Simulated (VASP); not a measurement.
# BaMg2Sb2 (P-3m1) in VASP: notebook, part 2 of 2

VASP 6.6.1. The steps go on from the part before.

## (4) Single point, r2SCAN

This run uses another cell than the first one, of 35.70 Å³/atom.

POSCAR

```
BaMg2Sb2
1.0
    4.9366216176      0.0000000000      0.0000000000
   -2.4683108088      4.2752397297      0.0000000000
    0.0000000000      0.0000000000      8.4584351456
Ba Mg Sb
1 2 2
Direct
    0.0000000000      0.0000000000      0.0000000000
    0.3333333333      0.6666666667      0.6221005719
    0.6666666667      0.3333333333      0.3778994281
    0.3333333333      0.6666666667      0.2727055406
    0.6666666667      0.3333333333      0.7272944594
```

INCAR.step1

```
SYSTEM = BaMg2Sb2
ALGO = Normal ; EDIFF = 1E-5
ENCUT = 660 ; GGA = PE
GGA_COMPAT = .FALSE. ; ISMEAR = 0
LASPH = .TRUE. ; LCHARG = .FALSE.
LREAL = .FALSE. ; LWAVE = .TRUE.
NBANDS = 20 ; NELM = 120
PREC = Accurate ; SIGMA = 0.02
```

INCAR.step2

```
SYSTEM = BaMg2Sb2
ALGO = Normal ; EDIFF = 1E-6
ENCUT = 660 ; GGA_COMPAT = .FALSE.
ISIF = 2 ; ISMEAR = 0
ISTART = 1 ; LASPH = .TRUE.
LCHARG = .TRUE. ; LELF = .TRUE.
LMIXTAU = .TRUE. ; LREAL = .FALSE.
LVHAR = .TRUE. ; LWAVE = .FALSE.
METAGGA = R2SCAN ; NBANDS = 20
NELM = 120 ; PREC = Accurate
SIGMA = 0.02
```

KPOINTS

```
k-points
0
G
  6 6 4
  0 0 0
```

Potentials or basis: VASP PAW PBE potentials, release 64 (Ba_sv, Mg, Sb).

The run is started by

```console
$ cat potpaw_PBE.64/Ba_sv/POTCAR potpaw_PBE.64/Mg/POTCAR potpaw_PBE.64/Sb/POTCAR > POTCAR
$ cp INCAR.step1 INCAR
$ mpirun -np 1 vasp_std > vasp.out
$ cp INCAR.step2 INCAR
$ mpirun -np 1 vasp_std > vasp.out
```

OUTCAR:

```text
SYSTEM = BaMg2Sb2
   EDIFF = 1E-6
   ENCUT = 660
   ISIF = 2
   ISMEAR = 0
   ISTART = 1
   LASPH = .TRUE.
   LREAL = .FALSE.
   METAGGA = R2SCAN
   NELM = 120
   PREC = Accurate

 ion  position               nearest neighbor table
   1  0.000  0.000  0.000-   4 3.67   5 3.67   4 3.67   5 3.67   5 3.67   4 3.67
   2  0.333  0.667  0.622-   4 2.96   5 2.99   5 2.99   5 2.99   3 3.52   3 3.52   3 3.52
   3  0.667  0.333  0.378-   5 2.96   4 2.99   4 2.99   4 2.99   2 3.52   2 3.52   2 3.52
   4  0.333  0.667  0.273-   2 2.96   3 2.99   3 2.99   3 2.99   1 3.67   1 3.67   1 3.67
   5  0.667  0.333  0.727-   3 2.96   2 2.99   2 2.99   2 2.99   1 3.67   1 3.67   1 3.67

[... 754 lines left out ...]
  -------------------------------------------------------------------------------------
  Total       -3.2159241     -3.2159241     -3.2156530     -0.0000000      0.0000000      0.0000000
  in kB      -28.8626389    -28.8626389    -28.8602054     -0.0000000      0.0000000      0.0000000
  external PRESSURE =     -28.8618277 kB  Pullay stress =       0.0000000 kB

 VOLUME and BASIS-vectors are now :
 -----------------------------------------------------------------------------
  energy-cutoff  :      660.00
  volume of cell :      178.52
      direct lattice vectors                 reciprocal lattice vectors
     4.936621618  0.000000000  0.000000000     0.202567682  0.116952506  0.000000000
    -2.468310809  4.275239730  0.000000000     0.000000000  0.233905012  0.000000000
     0.000000000  0.000000000  8.458435146     0.000000000  0.000000000  0.118225178

 POSITION                                       TOTAL-FORCE (eV/Angst)
 -----------------------------------------------------------------------------------
      0.00000      0.00000      0.00000        -0.000000      0.000000     -0.000000
     -0.00000      2.85016      5.26200        -0.000000      0.000000     -0.003429
      2.46831      1.42508      3.19644         0.000000      0.000000      0.003429
     -0.00000      2.85016      2.30666        -0.000000      0.000000      0.030802
      2.46831      1.42508      6.15177         0.000000     -0.000000     -0.030802
 -----------------------------------------------------------------------------------
    total drift:                               -0.000000     -0.000000      0.000000

  FREE ENERGIE OF THE ION-ELECTRON SYSTEM (eV)
  ---------------------------------------------------
  free  energy   TOTEN  =       -90.7124856098 eV

  energy  without entropy=      -90.7124856098  energy(sigma->0) =      -90.71248561
```

OSZICAR.step1:

```text
N       E                     dE             d eps       ncg     rms          rms(c)
DAV:   1     0.136642712057E+03    0.13664E+03   -0.96378E+03   960   0.114E+03
DAV:   2    -0.300932014444E+01   -0.13965E+03   -0.13496E+03  1288   0.165E+02
DAV:   3    -0.171962309581E+02   -0.14187E+02   -0.13970E+02  1280   0.576E+01
DAV:   4    -0.175531180154E+02   -0.35689E+00   -0.35645E+00  1452   0.887E+00
DAV:   5    -0.175587778634E+02   -0.56598E-02   -0.56593E-02  1284   0.104E+00    0.474E+00
DAV:   6    -0.170171022096E+02    0.54168E+00   -0.91571E-01  1124   0.301E+00    0.278E+00
DAV:   7    -0.169458888046E+02    0.71213E-01   -0.56105E-01  1212   0.264E+00    0.108E+00
DAV:   8    -0.169521406296E+02   -0.62518E-02   -0.63054E-02  1088   0.121E+00    0.146E-01
DAV:   9    -0.169513855688E+02    0.75506E-03   -0.39844E-03  1168   0.276E-01    0.789E-02
DAV:  10    -0.169517248484E+02   -0.33928E-03   -0.66467E-04  1244   0.127E-01    0.262E-02
DAV:  11    -0.169517670377E+02   -0.42189E-04   -0.19902E-04  1144   0.554E-02    0.122E-02
DAV:  12    -0.169517739399E+02   -0.69022E-05   -0.21520E-05  1164   0.200E-02
   1 F= -.16951774E+02 E0= -.16951774E+02  d E =-.301338E-32
```

Wall time 4.1 min (1 thread of Intel Xeon 6975P-C (Granite Rapids), shared host); peak memory 0.48 GiB.

What came out:

```
Free energy            : -90.7125 eV
Pressure               : -2.9 GPa
Largest force          : 0.031 eV/Å
Band gap on the k mesh : 1.21 eV (least direct gap 1.67 eV)
```

Forces in eV/Å, atoms in the order of the input:
```
Ba   0.000  0.000  0.000
Mg   0.000  0.000 -0.003
Mg   0.000  0.000  0.003
Sb   0.000  0.000  0.031
Sb   0.000  0.000 -0.031
```

Caveat: the PAW data sets were made with another functional, which shifts forces and pressure a little; spin-orbit coupling is left out, which moves the levels of the heavy elements. A k mesh can miss the band edges.

## (5) Relaxation of cell and atoms, r2SCAN, target pressure 60 GPa, at which the enthalpy is minimised

This run uses another cell than the first one, of 20.98 Å³/atom.

POSCAR

```
BaMg2Sb2
1.0
    4.1554405573      0.0000000000      0.0000000000
   -2.0777202787      3.5987170865      0.0000000000
    0.0000000000      0.0000000000      7.0130687661
Ba Mg Sb
1 2 2
Direct
    0.0000000000      0.0000000000      0.0000000000
    0.3333333333      0.6666666667      0.6238621062
    0.6666666667      0.3333333333      0.3761378938
    0.3333333333      0.6666666667      0.2587267110
    0.6666666667      0.3333333333      0.7412732890
```

INCAR.step1

```
PREC = Accurate ; ENCUT = 660
ISMEAR = 0 ; SIGMA = 0.02
LREAL = F ; LASPH = T
NELM = 120 ; GGA = PE
ALGO = Normal ; EDIFF = 1E-5
LWAVE = T ; LCHARG = F
GGA_COMPAT = F ; IBRION = 2
ISIF = 3 ; EDIFFG = -0.005
NELMIN = 4 ; NSW = 100
```

INCAR.step2

```
PREC = Accurate ; ENCUT = 660
EDIFF = 1E-7 ; ISMEAR = 0
SIGMA = 0.02 ; LREAL = F
LASPH = T ; NELM = 120
ALGO = Normal ; ISIF = 3
LWAVE = F ; LCHARG = F
METAGGA = R2SCAN ; LMIXTAU = T
IBRION = 2 ; NSW = 70
EDIFFG = -0.008 ; PSTRESS = 600.0
ISTART = 1 ; GGA_COMPAT = F
NELMIN = 4
```

KPOINTS

```
regular mesh
0
Gamma
  6 6 4
```

Potentials or basis: VASP PAW PBE potentials, release 64 (Ba_sv, Mg, Sb).

The run is started by

```console
$ cat potpaw_PBE.64/Ba_sv/POTCAR potpaw_PBE.64/Mg/POTCAR potpaw_PBE.64/Sb/POTCAR > POTCAR
$ cp INCAR.step1 INCAR
$ mpirun -np 1 vasp_std > vasp.out
$ cp INCAR.step2 INCAR
$ mpirun -np 1 vasp_std > vasp.out
```

OUTCAR:

```text
PREC = Accurate
   ENCUT = 660
   EDIFF = 1E-7
   ISMEAR = 0
   LREAL = F
   LASPH = T
   NELM = 120
   ISIF = 3
   METAGGA = R2SCAN
   IBRION = 2
   NSW = 70
   EDIFFG = -0.008
   PSTRESS = 600.0
   ISTART = 1
   NELMIN = 4

 ion  position               nearest neighbor table
   1  0.000  0.000  0.000-   4 3.01   5 3.01   4 3.01   5 3.01   5 3.01   4 3.01   2 3.57   3 3.57
                             2 3.57   3 3.57   2 3.57   3 3.57
   2  0.333  0.667  0.624-   5 2.54   5 2.54   5 2.54   4 2.56   3 2.96   3 2.96   3 2.96   1 3.57
                             1 3.57   1 3.57
   3  0.667  0.333  0.376-   4 2.54   4 2.54   4 2.54   5 2.56   2 2.96   2 2.96   2 2.96   1 3.57
                             1 3.57   1 3.57
   4  0.333  0.667  0.259-   3 2.54   3 2.54   3 2.54   2 2.56   1 3.01   1 3.01   1 3.01
   5  0.667  0.333  0.741-   2 2.54   2 2.54   2 2.54   3 2.56   1 3.01   1 3.01   1 3.01

  LATTYP: Found a hexagonal cell.
[... 247 lines left out ...]
      6       2.6444      2.00000
[... 522 lines left out ...]
  energy  without entropy=      -83.1599483454  energy(sigma->0) =      -83.16006586

  enthalpy is  TOTEN    =       -46.3828461143 eV   P V=       36.7773372585

[... ionic steps 4 to 20 ...]

--------------------------------------- Ionic step       21  -------------------------------------------

 number of electron      24.0000000 magnetization

------------------------ aborting loop because EDIFF is reached ----------------------------------------
[... 77 lines left out ...]
--------------------------------------- Ionic step       23  -------------------------------------------

 number of electron      24.0000000 magnetization

 Free energy of the ion-electron system (eV)
  ---------------------------------------------------
  ext. energy  EPLUGINS =         0.00000000
  ---------------------------------------------------
  free energy    TOTEN  =       -82.87111303 eV

  energy without entropy =      -82.87089817  energy(sigma->0) =      -82.87100560

 E-fermi :   7.8992     XC(G=0): -11.1201

 val. band max:        7.6922559202   @ k =   0.0000   0.0000   0.0000
 cond. band min:       7.9053342586   @ k =   0.5000   0.0000   0.5000
 fundamental gap:      0.2130783384
 Fermi energy:         7.8992291716

 k-point     1 :       0.0000    0.0000    0.0000
  band No.  band energies     occupation
      1     -20.2073      2.00000
      2      -6.7210      2.00000
      3      -4.9468      2.00000
      4      -4.9468      2.00000
      5      -4.1391      2.00000
      6      -0.6315      2.00000
[... 481 lines left out ...]
  energy  without entropy=      -82.8708981741  energy(sigma->0) =      -82.87100560

  enthalpy is  TOTEN    =       -46.3928626841 eV   P V=       36.4782503486

 reached required accuracy - stopping structural energy minimisation
```

OUTCAR.step1:

```text
PREC = Accurate
   ENCUT = 660
   ISMEAR = 0
   LREAL = F
   LASPH = T
   NELM = 120
   GGA = PE
   EDIFF = 1E-5
   IBRION = 2
   ISIF = 3
[... 878 lines left out ...]
 cond. band min:       4.0477511229   @ k =   0.5000   0.0000   0.0000
 fundamental gap:      0.8432768289
 Fermi energy:         3.3440939502

 k-point     1 :       0.0000    0.0000    0.0000
  band No.  band energies     occupation
      1     -24.6194      2.00000
      2      -9.9532      2.00000
      3      -9.7679      2.00000
      4      -9.7679      2.00000
      5      -5.9104      2.00000
      6      -4.9695      2.00000
[... 477 lines left out ...]
  FREE ENERGIE OF THE ION-ELECTRON SYSTEM (eV)
  ---------------------------------------------------
  free  energy   TOTEN  =       -17.0554784486 eV

  energy  without entropy=      -17.0554784486  energy(sigma->0) =      -17.05547845

 reached required accuracy - stopping structural energy minimisation
```

It took 27 min on 1 thread of Intel Xeon 6975P-C (Granite Rapids), shared host; peak memory 0.35 GiB.

Results:

```
Free energy                                                : -82.8711 eV
Relaxed volume                                             : 19.48 Å³/atom
Relaxed cell                                               : a = 4.076 Å, b = 4.076 Å, c = 6.770 Å, α = 90.00°, β = 90.00°, γ = 120.00°
Space group after relaxing (to 0.1 Å)                      : P-3m1 (No. 164)
Energy change on relaxing (the run minimises the enthalpy) : +483.3 meV/atom
Ionic steps                                                : 23
Pressure after relaxing                                    : 60.0 GPa
Largest force after relaxing                               : 0.007 eV/Å
Band gap on the k mesh                                     : zero (bands 12 and 13 overlap by 0.04 eV)
```

Forces in eV/Å, atoms in the order of the input:
```
Ba   0.000  0.000  0.000
Mg   0.000  0.000  0.007
Mg   0.000  0.000 -0.007
Sb   0.000  0.000  0.006
Sb   0.000  0.000 -0.006
```

Step by step:
| step | energy change (eV) | largest force (eV/Å) | pressure (GPa) | volume (Å³) |
| --- | --- | --- | --- | --- |
| 1 | 0.0000 | 0.1063 | 44.48 | 104.88 |
| 2 | 14.3394 | 1.0305 | 137.44 | 76.96 |
| 3 | 2.1273 | 0.2707 | 58.32 | 98.21 |
| 4 | 2.3574 | 0.2858 | 59.78 | 97.58 |
| 5 | 2.4106 | 0.2894 | 60.12 | 97.44 |
| 6 | 2.4228 | 0.0796 | 60.12 | 97.40 |
| 7 | 2.4252 | 0.0938 | 60.12 | 97.39 |
| 8 | 2.3641 | 0.0146 | 59.71 | 97.55 |
| 9 | 2.3649 | 0.0133 | 59.71 | 97.55 |
| 10 | 2.5078 | 0.0630 | 60.61 | 97.17 |
| 11 | 2.4169 | 0.0315 | 60.03 | 97.41 |
| 12 | 2.4151 | 0.0309 | 60.02 | 97.41 |
| 13 | 2.4176 | 0.0236 | 60.04 | 97.41 |
| 14 | 2.4253 | 0.0234 | 60.07 | 97.38 |
| 15 | 2.4412 | 0.0676 | 60.14 | 97.34 |
| 16 | 2.4321 | 0.0427 | 60.10 | 97.37 |
| 17 | 2.4296 | 0.0416 | 60.08 | 97.37 |
| 18 | 2.4218 | 0.0385 | 60.03 | 97.39 |
| 19 | 2.4065 | 0.0317 | 59.93 | 97.43 |
| 20 | 2.3763 | 0.0185 | 59.72 | 97.51 |
| 21 | 2.3902 | 0.0247 | 59.81 | 97.48 |
| 22 | 2.4083 | 0.0117 | 59.93 | 97.43 |
| 23 | 2.4163 | 0.0066 | 59.98 | 97.41 |

Final structure:
```
Ba Mg Sb
1.0
     4.07589    0.00000    0.00000
    -2.03795    3.52983    0.00000
     0.00000    0.00000    6.77044
Ba Mg Sb
1 2 2
Direct
  0.00000 0.00000 0.00000
  0.33333 0.66667 0.62551
  0.66667 0.33333 0.37449
  0.33333 0.66667 0.25538
  0.66667 0.33333 0.74462
```

Levels at points of the mesh, in eV from the Fermi level:
```tsv
k point	band 9	band 10	band 11	band 12	band 13	band 14	band 15	band 16
(0.00, 0.00, 0.00)	-2.30	-0.21	-0.21	0.04	1.70	2.52	2.52	3.01
(0.50, 0.00, 0.00)	-3.10	-2.37	-2.06	-1.49	0.11	3.67	4.17	5.33
(0.00, 0.00, 0.50)	-1.94	-1.94	-1.01	-1.01	2.12	2.12	2.64	3.46
(0.50, 0.00, 0.50)	-3.36	-3.21	-0.65	-0.41	0.01	1.57	3.76	4.61
```

Caveat: the cell is relaxed towards a set pressure, so the run minimises the enthalpy, not the energy; semilocal functionals underestimate gaps, and a narrow one can read as zero; the PAW data sets were made with another functional, which shifts forces and pressure a little; spin-orbit coupling is left out, which moves the levels of the heavy elements.

## (6) Summary

| task | cell | cutoff (eV) | gap on the mesh (eV) | pressure (GPa) | largest force (eV/Å) |
| --- | --- | --- | --- | --- | --- |
| relaxation of cell and atoms | relaxed from a = 4.770, b = 4.770, c = 8.100 Å, angles 90.0, 90.0, 120.0°, 5 atoms, atomic positions A | 600 | 1.14 | 0.0 | - |
| single point | a = 4.791, b = 4.791, c = 8.191 Å, angles 90.0, 90.0, 120.0°, 5 atoms, atomic positions B | 660 | 1.14 | 0.2 | 0.04 |
| single point | a = 4.937, b = 4.937, c = 8.458 Å, angles 90.0, 90.0, 120.0°, 5 atoms, atomic positions C | 660 | 1.21 | -2.9 | 0.03 |
| relaxation of cell and atoms | relaxed to 60 GPa from a = 4.155, b = 4.155, c = 7.013 Å, angles 90.0, 90.0, 120.0°, 5 atoms, atomic positions D | 660 | none | 60.0 | 0.01 |

Alike in all rows: level r2SCAN; potentials or basis VASP PAW PBE potentials, release 64 (Ba_sv, Mg, Sb); no spin polarisation; k mesh 6 × 6 × 4; smearing gaussian 0.02 eV.

Caveats: the PAW data sets were made with another functional, which shifts forces and pressure a little; spin-orbit coupling is left out, which moves the levels of the heavy elements; the cell is relaxed towards a set pressure, so the run minimises the enthalpy, not the energy (at least some runs); semilocal functionals underestimate gaps, and a narrow one can read as zero (at least some runs).

Total energies depend on the potentials used, so only differences within one code and one set of settings carry meaning.

The gap in the log of VASP goes by the Fermi energy; the results here count the filled bands.